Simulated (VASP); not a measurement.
# AlAs: band edges, masses and strain, part 3 of 3

Wanted: where the band edges of AlAs lie, how heavy the carriers are and how strain moves the gap. The start is a cell from a database of measured crystal structures.

VASP 6.6.1, plane waves and PAW; the level of theory is named at each step.

So far, least gap on mesh and path (eV): step 3 (bands on a dense mesh) 1.32; step 8 (bands on the mesh of the strain series) 1.32; step 10 (bands of the strained cell, strain hydrostatic -0.5 %) 1.29; step 12 (bands of the strained cell, strain hydrostatic 0.5 %) 1.34; step 16 (bands of the strained cell, strain along x 0.5 %) 1.31.

## Step 18: Orbitals for bands with HSE06

This step: PBE; plane waves and PAW (Al, As) (VASP 6.6.1).

The hybrid starts from PBE orbitals, which saves many expensive cycles.

Input file INCAR:

```
SYSTEM = AlAs
PREC = Accurate
ENCUT = 400
EDIFF = 1E-05
NELM = 100
ISMEAR = 0
SIGMA = 0.02
LREAL = .FALSE.
ALGO = Normal
GGA = PE
NBANDS = 10
LORBIT = 11
LWAVE = .TRUE.
LCHARG = .FALSE.
KPAR = 4
```

Input file POSCAR:

```
AlAs
1.0
    0.0000000000      2.8304000000      2.8304000000
    2.8304000000      0.0000000000      2.8304000000
    2.8304000000      2.8304000000      0.0000000000
Al As
1 1
Direct
    0.0000000000      0.0000000000      0.0000000000
    0.2500000000      0.2500000000      0.2500000000
```

Input file KPOINTS:

```
Automatic mesh
0
Gamma
4 4 4
0 0 0
```

PAW data sets: Al and As (PBE family, release 64).

Command:

```bash
> mpirun -np 4 vasp_std
```

Run time: 2 s. Hardware: 4 MPI ranks of AMD EPYC 7R43, shared host; peak memory 0.46 GiB.

A gap read on the k-mesh alone can miss the band edges.

Numbers from this step:

```yaml
scf_cycles: 11
bands: 10
irreducible_k_points: 8
symmetry_operations: 24
free_energy_toten: -9.256 eV
fermi_energy: 4.022 eV
pressure: 3.076 GPa
gap_on_the_k_mesh: 1.410 eV
least_direct_gap_on_the_k_mesh: 2.054 eV
```

At this level the gap is 1.41 eV on the k-mesh of the self-consistent run, which can miss the band edges.

## Step 19: Bands with HSE06

This step: HSE06; plane waves and PAW (Al, As) (VASP 6.6.1).

A quarter of screened exact exchange corrects much of the semilocal gap error; its cost forces a coarser mesh.

Input file INCAR:

```
SYSTEM = AlAs
PREC = Accurate
ENCUT = 400
EDIFF = 1E-06
NELM = 100
ISMEAR = 0
SIGMA = 0.02
LREAL = .FALSE.
ALGO = Normal
LHFCALC = .TRUE.
AEXX = 0.25
GGA = PE
HFSCREEN = 0.2
LASPH = .TRUE.
NBANDS = 10
PRECFOCK = Fast
LORBIT = 11
LWAVE = .FALSE.
LCHARG = .FALSE.
KPAR = 4
ISIF = 2
```

POSCAR is that of step 18.

KPOINTS is that of step 18.

Input file KPOINTS_OPT:

```
Line mode
8
Line-mode
Reciprocal
  0.00000000   0.00000000   0.00000000 GAMMA
  0.50000000   0.00000000   0.50000000 X

  0.50000000   0.00000000   0.50000000 X
  0.50000000   0.25000000   0.75000000 W

  0.50000000   0.25000000   0.75000000 W
  0.37500000   0.37500000   0.75000000 K

  0.37500000   0.37500000   0.75000000 K
  0.00000000   0.00000000   0.00000000 GAMMA

  0.00000000   0.00000000   0.00000000 GAMMA
  0.50000000   0.50000000   0.50000000 L

  0.50000000   0.50000000   0.50000000 L
  0.62500000   0.25000000   0.62500000 U

  0.62500000   0.25000000   0.62500000 U
  0.50000000   0.25000000   0.75000000 W

  0.50000000   0.25000000   0.75000000 W
  0.50000000   0.50000000   0.50000000 L

  0.50000000   0.50000000   0.50000000 L
  0.37500000   0.37500000   0.75000000 K

  0.62500000   0.25000000   0.62500000 U
  0.50000000   0.00000000   0.50000000 X
```

The run starts from files that an earlier step left in the folder.

Command:

```bash
> mpirun -np 4 vasp_std
```

The job ended after 1.7 min (4 MPI ranks; peak memory 0.86 GiB).

The k-mesh is coarse for exact exchange; levels may shift by about 0.1 eV on a finer one.

Numbers from this step:

| Quantity | Value |
| --- | --- |
| SCF cycles | 10 |
| free energy (TOTEN) | -10.90 eV |
| Fermi energy | 3.541 eV |
| pressure | 0.9093 GPa |
| least gap on mesh and path | 2.117 eV |
| least direct gap on mesh and path | 2.986 eV |

Electronic bands along the path, in eV, zero at the valence-band top; v1 is the highest filled band, c1 the lowest empty one:

| point | v3 | v2 | v1 | c1 | c2 | c3 | c4 |
| --- | --- | --- | --- | --- | --- | --- | --- |
| Γ | 0.00 | 0.00 | 0.00 | 2.99 | 5.17 | 5.17 | 5.17 |
| 0.57 of the way | -3.98 | -1.69 | -1.69 | 3.05 | 4.26 | 8.50 | 8.50 |
| X | -5.97 | -2.38 | -2.38 | 2.12 | 3.03 | 11.68 | 11.68 |
| 0.57 of the way | -5.76 | -3.04 | -2.81 | 3.52 | 4.51 | 8.82 | 9.54 |
| W | -5.59 | -3.44 | -3.04 | 5.13 | 6.67 | 6.74 | 6.95 |
| 0.57 of the way | -5.65 | -3.62 | -2.38 | 3.69 | 5.95 | 8.01 | 8.68 |
| K | -5.68 | -3.70 | -1.97 | 2.97 | 5.87 | 9.33 | 9.54 |
| 0.57 of the way | -3.42 | -1.69 | -0.33 | 4.59 | 5.56 | 5.89 | 6.87 |
| Γ | 0.00 | 0.00 | 0.00 | 2.99 | 5.17 | 5.17 | 5.17 |
| 0.43 of the way | -3.04 | -0.42 | -0.42 | 3.59 | 5.78 | 5.78 | 6.90 |
| L | -6.12 | -0.90 | -0.90 | 2.96 | 5.57 | 5.57 | 8.73 |
| 0.43 of the way | -5.91 | -2.33 | -1.26 | 3.85 | 5.59 | 6.52 | 9.09 |
| U | -5.68 | -3.70 | -1.97 | 2.97 | 5.87 | 9.33 | 9.54 |
| 0.43 of the way | -5.65 | -3.62 | -2.38 | 3.69 | 5.95 | 8.01 | 8.68 |
| W | -5.59 | -3.44 | -3.04 | 5.13 | 6.67 | 6.74 | 6.95 |
| 0.57 of the way | -5.85 | -2.57 | -1.47 | 4.35 | 5.05 | 7.17 | 9.00 |
| L | -6.12 | -0.90 | -0.90 | 2.96 | 5.57 | 5.57 | 8.73 |
| 0.43 of the way | -5.91 | -2.33 | -1.26 | 3.85 | 5.59 | 6.52 | 9.09 |
| K | -5.68 | -3.70 | -1.97 | 2.97 | 5.87 | 9.33 | 9.54 |
| jump to U | -5.68 | -3.70 | -1.97 | 2.97 | 5.87 | 9.33 | 9.54 |
| 0.57 of the way | -5.91 | -2.82 | -2.30 | 2.43 | 3.58 | 10.99 | 11.06 |
| X | -5.97 | -2.38 | -2.38 | 2.12 | 3.03 | 11.68 | 11.68 |

Of the projections kept (Al, As), the largest for each band there; the rest of the weight can lie on other orbitals:

```
point       v3       v2       v1       c1       c2       c3       c4
    Γ  As 0.92  As 0.92  As 0.92  As 0.61  Al 0.71  Al 0.71  Al 0.71
    X  Al 0.55  As 0.77  As 0.77  As 0.57  Al 0.61  As 0.62  As 0.62
    W  Al 0.58  As 0.80  As 0.73  As 0.98  As 0.58  Al 0.57  Al 0.52
    K  Al 0.56  As 0.76  As 0.78  Al 0.50  As 0.64  As 0.63  As 0.52
    Γ  As 0.92  As 0.92  As 0.92  As 0.61  Al 0.71  Al 0.71  Al 0.71
    L  As 0.54  As 0.83  As 0.83  Al 0.56  Al 0.55  Al 0.55  As 0.87
```

At this level the gap is 2.12 eV.

## Step 20: Results

```yaml
gap_pbesol: 1.32 eV
gap_with_spin_orbit_coupling: 1.22 eV
gap_hse06_without_spin_orbit_coupling: 2.12 eV
electron_masses_over_edge_bands_and_x_y_z_with_spin_orbit_coupling: 0.23 to 0.82 electron masses
hole_masses_over_edge_bands_and_x_y_z_with_spin_orbit_coupling: 0.15 to 0.46 electron masses
mean_electronic_dielectric_constant: 9.52
```

In this F-43m structure, which need not be the stable phase, the PBEsol gap is 1.32 eV and indirect; the smallest direct gap is 1.98 eV. Spin-orbit coupling changes the gap by -0.10 eV. HSE06, on a coarser mesh, gives 2.12 eV, 0.80 eV more. The two step lengths give masses within 5 % of each other, so the edges are near parabolic along x, y and z; other directions were not tested. The strain series leaves spin-orbit coupling out, which changes how the degenerate top splits under uniaxial strain, so those slopes would differ with it. Stretching all axes by 0.5 % moves the gap by +26 meV. Where a small direct gap sets a mass, a semilocal functional that makes the gap too small makes the mass too light; phonons, excitons and temperature are left out.

[Lines on the potential files, build, host, timing and source positions are cut from VASP's logs without a mark.]

[Logs are printed without paths, hosts, clocks, repeated set-up lines and the standing remarks that a program may print on its own settings, such as how far it seeks lower states.]

[Hosts, paths, dates, database ids (printed as entryN), source tags and the programs' standing remarks are cut or masked in the printed files.]

[In band tables of VASP the shares of atoms and orbitals are scaled to a sum of 1 inside the atoms' spheres.]
